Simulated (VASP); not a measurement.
# RbBa3 (Fm-3m) in VASP: single point with PBEsol

Aim: the single point of RbBa3 with PBEsol.

Program: VASP 6.6.1. These are calculated values, not measurements. Logs are shortened: lines on timing, memory, paths and dates and some standing lists are left out, and cuts for length are marked.

## (1) The cell of the first run

The structure is cubic, space group Fm-3m (No. 225). The conventional cell has a = 10.362 Å, b = 10.362 Å, c = 10.362 Å, α = 90.00°, β = 90.00°, γ = 90.00°. Rb (site symmetry m-3m) has 14 Ba at 4.49 to 5.18 Å within 5.9 Å. Within 5.9 Å of Ba (site symmetry -43m) lie 4 Rb at 4.49 Å and 10 Ba at 4.49 to 5.18 Å. Ba (site symmetry m-3m) has 8 Ba at 4.49 Å and 6 Rb at 5.18 Å within 5.9 Å.

## (2) Single point, PBEsol

Input file INCAR:

```
SYSTEM = RbBa3
PREC = Accurate
ENCUT = 500
EDIFF = 1E-6
ISMEAR = 0
SIGMA = 0.05
LREAL = .FALSE.
LASPH = .TRUE.
NELM = 120
ALGO = Normal
ISIF = 2
LWAVE = .FALSE.
LCHARG = .TRUE.
GGA = PS
LELF = .TRUE.
LVHAR = .TRUE.
NBANDS = 28
GGA_COMPAT = .FALSE.
```

Input file KPOINTS:

```
Automatic mesh
0
G
  5 5 5
  0 0 0
```

Input file POSCAR:

```
RbBa3
1.0
    7.3272600000      0.0000000000      0.0000000000
    3.6636300000      6.3455933001      0.0000000000
    3.6636300000      2.1151977667      5.9826827376
Rb Ba
1 3
Direct
    0.0000000000      0.0000000000      0.0000000000
    0.2500000000      0.2500000000      0.2500000000
    0.7500000000      0.7500000000      0.7500000000
    0.5000000000      0.5000000000      0.5000000000
```

Potentials or basis: VASP PAW PBE potentials, release 64 (Rb_sv, Ba_sv).

On the command line:

```
$ cat potpaw_PBE.64/Rb_sv/POTCAR potpaw_PBE.64/Ba_sv/POTCAR > POTCAR
$ mpirun -np 1 vasp_std > vasp.out
```

OUTCAR:

```text
SYSTEM = RbBa3
   PREC = Accurate
   ENCUT = 500
   EDIFF = 1E-6
   ISMEAR = 0
   LREAL = .FALSE.
   LASPH = .TRUE.
   NELM = 120
   ISIF = 2
   GGA = PS

 ion  position               nearest neighbor table
   1  0.000  0.000  0.000-   3 4.49   2 4.49   2 4.49   3 4.49   3 4.49   2 4.49   3 4.49   2 4.49
                             4 5.18   4 5.18   4 5.18   4 5.18   4 5.18   4 5.18
   2  0.250  0.250  0.250-   1 4.49   4 4.49   1 4.49   4 4.49   1 4.49   4 4.49   1 4.49   4 4.49

   3  0.750  0.750  0.750-   4 4.49   1 4.49   1 4.49   4 4.49   4 4.49   1 4.49   4 4.49   1 4.49

   4  0.500  0.500  0.500-   2 4.49   3 4.49   2 4.49   3 4.49   2 4.49   3 4.49   2 4.49   3 4.49
                             1 5.18   1 5.18   1 5.18   1 5.18   1 5.18   1 5.18

  LATTYP: Found a face centered cubic cell.
 ALAT       =    10.3623104670

  Lattice vectors:

 A1 = (   7.3272600000,   0.0000000000,   0.0000000000)
 A2 = (   3.6636300000,   6.3455933001,   0.0000000000)
 A3 = (   3.6636300000,   2.1151977667,   5.9826827376)

Analysis of symmetry for initial positions (statically):
=====================================================================
 Subroutine PRICEL returns:
 Original cell was already a primitive cell.

 Routine SETGRP: Setting up the symmetry group for a
 face centered cubic supercell.

 Subroutine GETGRP returns: Found 48 space group operations
 (whereof 48 operations were pure point group operations)
 out of a pool of 48 trial point group operations.

The static configuration has the point symmetry O_h .

Analysis of symmetry for dynamics (positions and initial velocities):
=====================================================================
 Subroutine PRICEL returns:
 Original cell was already a primitive cell.

 Routine SETGRP: Setting up the symmetry group for a
 face centered cubic supercell.

 Subroutine GETGRP returns: Found 48 space group operations
 (whereof 48 operations were pure point group operations)
 out of a pool of 48 trial point group operations.

The dynamic configuration has the point symmetry O_h .

 Subroutine INISYM returns: Found 48 space group operations
 (whereof 48 operations are pure point group operations),
 and found     1 'primitive' translations

----------------------------------------------------------------------------------------

                                     Primitive cell

  volume of cell :     278.1697

  direct lattice vectors                    reciprocal lattice vectors
     7.327260000  0.000000000  0.000000000     0.136476664 -0.078794839 -0.055716365
     3.663630000  6.345593300  0.000000000     0.000000000  0.157589677 -0.055716365
     3.663630000  2.115197767  5.982682738     0.000000000  0.000000000  0.167149094

  length of vectors
     7.327260000  7.327260000  7.327260000     0.167149094  0.167149094  0.167149094

  position of ions in fractional coordinates (direct lattice)
     0.000000000  0.000000000  0.000000000
     0.250000000  0.250000000  0.250000000
     0.750000000  0.750000000  0.750000000
     0.500000000  0.500000000  0.500000000

  ion indices of the primitive-cell ions
   primitive index   ion index
                 1           1
                 2           2
                 3           3
                 4           4

----------------------------------------------------------------------------------------

 KPOINTS: Automatic mesh

Automatic generation of k-mesh.
 Grid dimensions read from file:
 generate k-points for:    5    5    5

 Generating k-lattice:

  Cartesian coordinates                     Fractional coordinates (reciprocal lattice)
     0.027295333 -0.015758968 -0.011143273     0.200000000  0.000000000 -0.000000000
     0.000000000  0.031517935 -0.011143273     0.000000000  0.200000000  0.000000000
     0.000000000  0.000000000  0.033429819     0.000000000  0.000000000  0.200000000

  Length of vectors
     0.033429819  0.033429819  0.033429819

  Shift w.r.t. Gamma in fractional coordinates (k-lattice)
     0.000000000  0.000000000  0.000000000

 Subroutine IBZKPT returns following result:
 ===========================================

 Found     10 irreducible k-points:

 Following reciprocal coordinates:
            Coordinates               Weight
  0.000000  0.000000  0.000000      1.000000
  0.200000 -0.000000  0.000000      8.000000
  0.400000 -0.000000  0.000000      8.000000
  0.200000  0.200000  0.000000      6.000000
  0.400000  0.200000  0.000000     24.000000
 -0.400000  0.200000 -0.000000     24.000000
 -0.200000  0.200000 -0.000000     12.000000
  0.400000  0.400000  0.000000      6.000000
 -0.400000  0.400000 -0.000000     12.000000
 -0.400000  0.400000  0.200000     24.000000
   k-points           NKPTS =     10   k-points in BZ     NKDIM =     10   number of bands    NBANDS=     28
   number of dos      NEDOS =    301   number of ions     NIONS =      4
   total plane-waves  NPLWV = 157464
   dimension x,y,z NGX =    54 NGY =   54 NGZ =   54
   dimension x,y,z NGXF=   108 NGYF=  108 NGZF=  108
   ions per type =               1   3
   NGX,Y,Z   is equivalent  to a cutoff of  12.25, 12.25, 12.25 a.u.
   NGXF,Y,Z  is equivalent  to a cutoff of  24.50, 24.50, 24.50 a.u.
 SYSTEM =  RbBa3
   PREC   = accura    normal or accurate (medium, high low for compatibility)
   ISTART =      0    job   : 0-new  1-cont  2-samecut
   ICHARG =      2    charge: 1-file 2-atom 10-const
   ISPIN  =      1    spin polarized calculation?
   LNONCOLLINEAR =      F non collinear calculations
   LSORBIT =      F    spin-orbit coupling
   LASPH  =      T    aspherical Exc in radial PAW
   ENCUT  =  500.0 eV  36.75 Ry    6.06 a.u.  13.36 13.36 13.36*2*pi/ulx,y,z
   NELM   =    120;   NELMIN=  2; NELMDL= -5     # of ELM steps
   EDIFF  = 0.1E-05   stopping-criterion for ELM
   LREAL  =      F    real-space projection
   EDIFFG = 0.1E-04   stopping-criterion for IOM
   NSW    =      0    number of steps for IOM
   IBRION =     -1    ionic relax: 0-MD 1-quasi-New 2-CG
   NFREE  =      0    steps in history (QN), initial steepest desc. (CG)
   ISIF   =      2    stress and relaxation
   ISYM   =      2    0-nonsym 1-usesym 2-fastsym
   POTIM  = 0.5000    time-step for ionic-motion
   TEBEG  =    0.0;   TEEND  =   0.0 temperature during run
   PSTRESS=    0.0 pullay stress
   NELECT =      39.0000    total number of electrons
   NUPDOWN=      -1.0000    fix difference up-down
   EMIN   =  10.00;   EMAX   =-10.00  energy-range for DOS
   EFERMI =   0.00;   METHOD = LEGACY
   ISMEAR =     0;   SIGMA  =   0.05  broadening in eV -4-tet -1-fermi 0-gaus
   EFERMI_NEDOS =   21; number of points for ismear=-14 and -15
   IALGO  =     38    algorithm
   IMIX   =      4    mixing-type and parameters
     AMIX     =   0.40;   BMIX     =  1.00
     AMIX_MAG =   1.60;   BMIX_MAG =  1.00
  volume/ion in A,a.u.               =      69.54       469.30
  Fermi-wavevector in a.u.,A,eV,Ry     =   0.850471  1.607158  9.841118  0.723302
  Thomas-Fermi vector in A             =   1.966454
   LORBIT       =      0    0 simple, 1 ext, 2 COOP (PROOUT), +10 PAW based schemes
   GGA     = PS    functional components
   LHFCALC =     F    Hartree Fock is set to
   AEXX    =    0.0000 exact exchange contribution
   IVDW    =     0    specifies the selected vdW correction
   LEPSILON=     F    determine dielectric tensor
   LRPA    =     F    only Hartree local field effects (RPA)
 non-spin polarized calculation
 Gauss-broadening in eV      SIGMA  =   0.05
  energy-cutoff  :      500.00
  volume of cell :      278.17
 maximum number of plane-waves:      7119
 NGX is ok and might be reduce to    54
   NGX = 27   NGY = 27   NGZ = 27

 number of electron      38.9999999 magnetization

 Free energy of the ion-electron system (eV)
  ---------------------------------------------------
  ext. energy  EPLUGINS =         0.00000000
  ---------------------------------------------------
  free energy    TOTEN  =        -6.84431232 eV

  energy without entropy =       -6.83235364  energy(sigma->0) =       -6.83833298

 E-fermi :   0.9815     XC(G=0):  -6.9738

 val. band max:        0.9745823486   @ k =   0.4000   0.2000   0.0000
 cond. band min:       1.0123541458   @ k =   0.2000   0.2000   0.0000
 fundamental gap:      0.0377717972
 Fermi energy:         0.9815070630

 k-point     1 :       0.0000    0.0000    0.0000
  band No.  band energies     occupation
      1     -28.2383      2.00000
      2     -28.2311      2.00000
      3     -28.0899      2.00000
      4     -26.8818      2.00000
      5     -13.3936      2.00000
      6     -13.3936      2.00000
[... 20 lines left out ...]
     27       3.2235      0.00000
     28       3.2235      0.00000

 k-point     2 :       0.2000   -0.0000    0.0000
  band No.  band energies     occupation
      1     -28.2373      2.00000
      2     -28.2316      2.00000
      3     -28.0904      2.00000
      4     -26.8818      2.00000
      5     -13.4176      2.00000
      6     -13.4106      2.00000
[... 20 lines left out ...]
     27       2.9818      0.00000
     28       3.1448      0.00000

 k-point     3 :       0.4000   -0.0000    0.0000
  band No.  band energies     occupation
      1     -28.2351      2.00000
      2     -28.2329      2.00000
      3     -28.0913      2.00000
      4     -26.8819      2.00000
      5     -13.4229      2.00000
      6     -13.4229      2.00000
[... 20 lines left out ...]
     27       2.4777      0.00000
     28       2.4777      0.00000

 k-point     4 :       0.2000    0.2000    0.0000
  band No.  band energies     occupation
      1     -28.2370      2.00000
      2     -28.2317      2.00000
      3     -28.0906      2.00000
      4     -26.8818      2.00000
      5     -13.4297      2.00000
      6     -13.4297      2.00000
[... 144 lines left out ...]
     27       2.7312      0.00000
     28       2.7312      0.00000

 k-point     9 :      -0.4000    0.4000   -0.0000
  band No.  band energies     occupation
      1     -28.2342      2.00000
      2     -28.2331      2.00000
      3     -28.0920      2.00000
      4     -26.8819      2.00000
      5     -13.4560      2.00000
      6     -13.4527      2.00000
[... 20 lines left out ...]
     27       2.5392      0.00000
     28       2.9747      0.00000

 k-point    10 :      -0.4000    0.4000    0.2000
  band No.  band energies     occupation
      1     -28.2342      2.00000
      2     -28.2332      2.00000
      3     -28.0919      2.00000
      4     -26.8819      2.00000
      5     -13.4569      2.00000
      6     -13.4273      2.00000
[... 20 lines left out ...]
     27       2.4369      0.00000
     28       2.8685      0.00000

------------------------ aborting loop because EDIFF is reached ----------------------------------------

  FORCE on cell =-STRESS in cart. coord.  units (eV):
  Direction    XX          YY          ZZ          XY          YZ          ZX
  --------------------------------------------------------------------------------------
  -------------------------------------------------------------------------------------
  Total       -0.8119739     -0.8119739     -0.8119739      0.0000000     -0.0000000      0.0000000
  in kB       -4.6767360     -4.6767360     -4.6767360      0.0000000     -0.0000000      0.0000000
  external PRESSURE =      -4.6767360 kB  Pullay stress =       0.0000000 kB

 VOLUME and BASIS-vectors are now :
 -----------------------------------------------------------------------------
  energy-cutoff  :      500.00
  volume of cell :      278.17
      direct lattice vectors                 reciprocal lattice vectors
     7.327260000  0.000000000  0.000000000     0.136476664 -0.078794839 -0.055716365
     3.663630000  6.345593300  0.000000000     0.000000000  0.157589677 -0.055716365
     3.663630000  2.115197767  5.982682738     0.000000000  0.000000000  0.167149094

 POSITION                                       TOTAL-FORCE (eV/Angst)
 -----------------------------------------------------------------------------------
      0.00000      0.00000      0.00000        -0.000000      0.000000      0.000000
      3.66363      2.11520      1.49567         0.000000      0.000000      0.000000
     10.99089      6.34559      4.48701        -0.000000     -0.000000     -0.000000
      7.32726      4.23040      2.99134        -0.000000      0.000000      0.000000
 -----------------------------------------------------------------------------------
    total drift:                               -0.000000      0.000000      0.000000

  FREE ENERGIE OF THE ION-ELECTRON SYSTEM (eV)
  ---------------------------------------------------
  free  energy   TOTEN  =        -6.8443123157 eV

  energy  without entropy=       -6.8323536431  energy(sigma->0) =       -6.83833298
```

Run time: 1.8 min. Hardware: 1 thread of Intel Xeon (Emerald Rapids), shared host; peak memory 0.41 GiB.

What came out:

```yaml
Free_energy: -6.8443 eV
Pressure: -0.5 GPa
Band_gap_on_the_k_mesh: zero (an odd number of electrons rules out a gap without spin polarisation)
```

Levels at points of the mesh, in eV from the Fermi level:
```tsv
k point	band 17	band 18	band 19	band 20	band 21	band 22
(0.00, 0.00, 0.00)	-2.56	-0.15	-0.15	0.46	0.46	0.46
```

Caveat: the PAW data sets were made with another functional, which shifts forces and pressure a little; spin-orbit coupling is left out, which moves the levels of the heavy elements.

The gap in the log of VASP goes by the Fermi energy; the results here count the filled bands.